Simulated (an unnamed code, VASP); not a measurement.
# TiS2: VASP beside the unnamed code, part 2 of 2

One calculation is typed for both programs; each brings its own data sets. How far apart do they land? Of the first pair: The structure shown is the start of the unnamed-code relaxation below; VASP solves that cell, so the two are compared at the walk's first step.

VASP 6.6.1 and the unnamed code.

So far: Starting point; the unnamed code: relaxation, PBE; VASP: single point, PBE, start cell, pair 1.

### Step 3. VASP: single point, PBE, start cell, pair 1 (continued)

Level of this step: PBE, no spin polarisation; plane waves and PAW (Ti_sv, S) (VASP).

Numbers of over 12 decimals in the logs are rounded to 6 here.

OUTCAR, selected parts (step 3):

```text
ion  position               nearest neighbor table
   1  0.000  0.000  0.320-   2 2.42   2 2.42   2 2.42   3 2.43   3 2.43   3 2.43
   2  0.667  0.333  0.367-   1 2.42   1 2.42   1 2.42
   3  0.333  0.667  0.272-   1 2.43   1 2.43   1 2.43

  LATTYP: Found a hexagonal cell.
 ALAT       =     3.4257420000
 C/A-ratio  =     8.5839298464

 Subroutine GETGRP returns: Found  6 space group operations
 (whereof  6 operations were pure point group operations)

The static configuration has the point symmetry C_3v.

 Found     12 irreducible k-points:

   k-points           NKPTS =     12   k-points in BZ     NKDIM =     12   number of bands    NBANDS=     18

   dimension x,y,z NGX =    24 NGY =   24 NGZ =  192
   dimension x,y,z NGXF=    48 NGYF=   48 NGZF=  384

   ENCUT  =  400.0 eV  29.40 Ry    5.42 a.u.   5.59  5.59 47.95*2*pi/ulx,y,z

   NELECT =      24.0000    total number of electrons

 k-points in reciprocal lattice and weights: Automatic mesh
   0.00000000  0.00000000  0.00000000       0.012
   0.11111111 -0.00000000  0.00000000       0.074
   0.22222222 -0.00000000  0.00000000       0.074
   0.33333333 -0.00000000  0.00000000       0.074
   0.44444444 -0.00000000  0.00000000       0.074
   0.11111111  0.11111111  0.00000000       0.074
   0.22222222  0.11111111  0.00000000       0.148
   0.33333333  0.11111111  0.00000000       0.148
   0.44444444  0.11111111  0.00000000       0.074
   0.22222222  0.22222222  0.00000000       0.074
   0.33333333  0.22222222  0.00000000       0.148
   0.33333333  0.33333333  0.00000000       0.025

 dipolmoment           0.000000      0.000000     -0.000524 electrons x Angstroem

 average (electrostatic) potential at core
       1 -85.4891       2 -94.7463       3 -94.7400

 E-fermi :  -3.6244

 k-point     1 :       0.0000    0.0000    0.0000
  band No.  band energies     occupation
    ...
      8      -6.4783      2.00000
      9      -6.4783      2.00000
     10      -4.9850      2.00000
     11      -3.6592      1.33481
     12      -3.6592      1.33480
     13      -3.2169      0.00058
     14      -3.2169      0.00058
     15      -2.5117      0.00000
     16       0.0033      0.00000
     17       0.0033      0.00000
    ...

 k-point     2 :       0.1111   -0.0000    0.0000
  band No.  band energies     occupation
    ...
      8      -6.8544      2.00000
      9      -6.4269      2.00000
     10      -4.6965      2.00000
     11      -4.6876      2.00000
     12      -4.2211      1.99999
     13      -3.0309      0.00001
     14      -2.6831      0.00000
     15      -2.2759      0.00000
     16      -0.4589      0.00000
     17      -0.1110      0.00000
    ...

 k-point     3 :       0.2222   -0.0000    0.0000
  band No.  band energies     occupation
    ...
      8      -7.4121      2.00000
      9      -6.3293      2.00000
     10      -6.1834      2.00000
     11      -4.7854      2.00000
     12      -4.5550      2.00000
     13      -3.1852      0.00031
     14      -2.2460      0.00000
     15      -1.9751      0.00000
     16      -0.7874      0.00000
     17      -0.2334      0.00000
    ...

  Total       -0.0389957     -0.0389956      0.4045747      0.0000000      0.0000000     -0.0000000
  in kB       -0.2090481     -0.2090480      2.1688455      0.0000000      0.0000000     -0.0000000
  external PRESSURE =       0.5835831 kB  Pullay stress =       0.0000000 kB

  energy-cutoff  :      400.00
  volume of cell :      298.87
      direct lattice vectors                 reciprocal lattice vectors
     3.425742000  0.000000000  0.000000000     0.291907563  0.168532944  0.000000000
    -1.712871000  2.966779000  0.000000000     0.000000000  0.337065889  0.000000000
     0.000000000  0.000000000 29.406329000     0.000000000  0.000000000  0.034006285

 POSITION                                       TOTAL-FORCE (eV/Angst)
 -----------------------------------------------------------------------------------
      0.00000      0.00000      9.40332        -0.000000      0.000000     -0.024611
      1.71287      0.98893     10.80316         0.000000      0.000000      0.192069
     -0.00000      1.97785      8.00000        -0.000000      0.000000     -0.167459
 -----------------------------------------------------------------------------------
    total drift:                               -0.000000     -0.000000     -0.000544

  FREE ENERGIE OF THE ION-ELECTRON SYSTEM (eV)
  ---------------------------------------------------
  free  energy   TOTEN  =       -19.9465369936 eV

  energy  without entropy=      -19.9421196979  energy(sigma->0) =      -19.94432835

 vacuum level on the upper side and lower side of the slab         2.151         2.160

 total charge
# of ion       s       p       d       tot
------------------------------------------
    1        2.188   6.194   1.787  10.169
    2        1.354   2.381   0.000   3.735
    3        1.354   2.380   0.000   3.734
--------------------------------------------------
tot          4.896  10.955   1.787  17.638

[... 3 further parts left out ...]
```

This run has no spin polarisation, so a moment on Ti, if there is one, isn't seen.

### Step 4. Comparison

Known differences besides the potentials themselves: the unnamed code cuts the interaction across the vacuum, VASP repeats the sheet with a dipole correction (LDIPOL); the cutoff is 420 eV in the unnamed code and 400 eV in VASP. Total energies have different zeros and are not compared.

Forces (eV/Å; atoms numbered as in POSCAR):

```tsv
atom	unnamed code x, y, z	VASP x, y, z
Ti1	0.000, 0.000, -0.024	0.000, 0.000, -0.025
S2	0.000, 0.000, 0.175	0.000, 0.000, 0.192
S3	0.000, 0.000, -0.151	0.000, 0.000, -0.167
```

The forces differ by 8.1 meV/Å r.m.s., which is 9.5 % of the r.m.s. force of 0.085 eV/Å (both taken over all components). Where the cell holds vacuum, a pressure given here is an average over it and none of the material.

### Step 5. The unnamed code: relaxation, PBE

This run makes the geometry at which the two programs are then compared.

The structure compared here is the end of the unnamed-code relaxation.

This is the run of step 2 again, met here at its other cell.

### Step 6. VASP: single point, PBE, relaxed cell, pair 2

The same cell, functional, mesh and smearing now go to VASP, with its own data sets.

The input, INCAR:

```
SYSTEM = TiS2
PREC = Accurate
ENCUT = 400
EDIFF = 1E-06
NELM = 120
ISMEAR = -1
SIGMA = 0.05
LREAL = .FALSE.
ALGO = Normal
GGA = PE
NBANDS = 18
LASPH = .TRUE.
LORBIT = 11
LWAVE = .FALSE.
LCHARG = .FALSE.
ISIF = 2
LDIPOL = .TRUE.
IDIPOL = 3
DIPOL = 0.5 0.5 0.32
LVHAR = .TRUE.
GGA_COMPAT = .FALSE.
NELMDL = -8
```

The input, POSCAR:

```
TiS2
1.0
    3.4128299469      0.0000000029      0.0000000000
   -1.7064149759      2.9555974314      0.0000000000
    0.0000000000      0.0000000000     29.4063288979
Ti S
1 2
Direct
    0.0000000000      0.0000000000      0.3197416606
    0.6666666667      0.3333333333      0.3680647425
    0.3333333333      0.6666666667      0.2713912854
```

The input, KPOINTS:

```
Automatic mesh
0
Gamma
9 9 1
0 0 0
```

Potentials, in the order of the species: Ti_sv and S (PBE family, release 64).

Command:

```bash
> mpirun -np 1 vasp_std
```

Output:

```text
[... set-up lines as in an earlier step ...]
 entering main loop
       N       E                     dE             d eps       ncg     rms          rms(c)
DAV:   1     0.163842883205E+03    0.16384E+03   -0.98308E+03   528   0.834E+02
DAV:   2     0.111950231755E+01   -0.16272E+03   -0.15750E+03   582   0.234E+02
DAV:   3    -0.228032209727E+02   -0.23923E+02   -0.23855E+02   728   0.842E+01
DAV:   4    -0.238018670025E+02   -0.99865E+00   -0.99728E+00   604   0.167E+01
[...]
DAV:  27    -0.199501398276E+02   -0.35860E-05   -0.76512E-08   352   0.120E-03    0.121E-03
DAV:  28    -0.199501427915E+02   -0.29639E-05   -0.27101E-07   360   0.337E-03    0.590E-04
DAV:  29    -0.199501436485E+02   -0.85695E-06   -0.27478E-08   302   0.928E-04
   1 F= -.19950144E+02 E0= -.19947339E+02  d E =-.560968E-02
```

Hardware: 1 MPI rank of Intel Xeon Platinum 8259CL at 2.50GHz (Skylake/Cascade Lake), shared host.

From OUTCAR (step 6):

```text
  Total       -0.0998150     -0.0998150     -0.0605313     -0.0000000      0.0000000      0.0000000
  in kB       -0.5391453     -0.5391453     -0.3269567     -0.0000000      0.0000000      0.0000000
  external PRESSURE =      -0.4684157 kB  Pullay stress =       0.0000000 kB

 POSITION                                       TOTAL-FORCE (eV/Angst)
 -----------------------------------------------------------------------------------
      0.00000      0.00000      9.40243        -0.000000      0.000000     -0.006003
      1.70641      0.98520     10.82343         0.000000     -0.000000      0.016393
     -0.00000      1.97040      7.98062        -0.000000      0.000000     -0.010390
 -----------------------------------------------------------------------------------
    total drift:                               -0.000000      0.000000     -0.000827

  FREE ENERGIE OF THE ION-ELECTRON SYSTEM (eV)
  ---------------------------------------------------
  free  energy   TOTEN  =       -19.9501436485 eV

  energy  without entropy=      -19.9445339641  energy(sigma->0) =      -19.94733881

[... 1 part as in an earlier step ...]

[... 2 further parts left out ...]
[key lines of the parts left out:]
E-fermi :  -3.6054
```

The gap is under twice the smearing width, so the edge states are partly filled and the run can't tell a small gap from a semimetal.

### Step 7. Side by side

The largest component of a force difference here is 17 meV/Å. Where the cell holds vacuum, a pressure given here is an average over it and none of the material.

### Step 8. Results

```
r.m.s. force difference (single point, PBE, start cell, pair 1)   : 8.1 meV/Å
r.m.s. force difference (single point, PBE, relaxed cell, pair 2) : 8.0 meV/Å
```

**Reading.** The r.m.s. force difference is 8.1 meV/Å (single point, PBE, start cell, pair 1), within the 12 meV/Å picked in this series as the mark of a large difference. How closely two codes agree says nothing of how well the functional describes the real material.

[Lines on the potential files, build, host, timing and source positions are cut from VASP's logs without a mark.]

[Logs are printed without paths, hosts, clocks, repeated set-up lines and the standing remarks that a program may print on its own settings, such as how far it seeks lower states.]

[Hosts, paths, dates, database ids (printed as entryN), source tags and the programs' standing remarks are cut or masked in the printed files.]

[VASP runs that did not converge can be left out without a line of their own.]
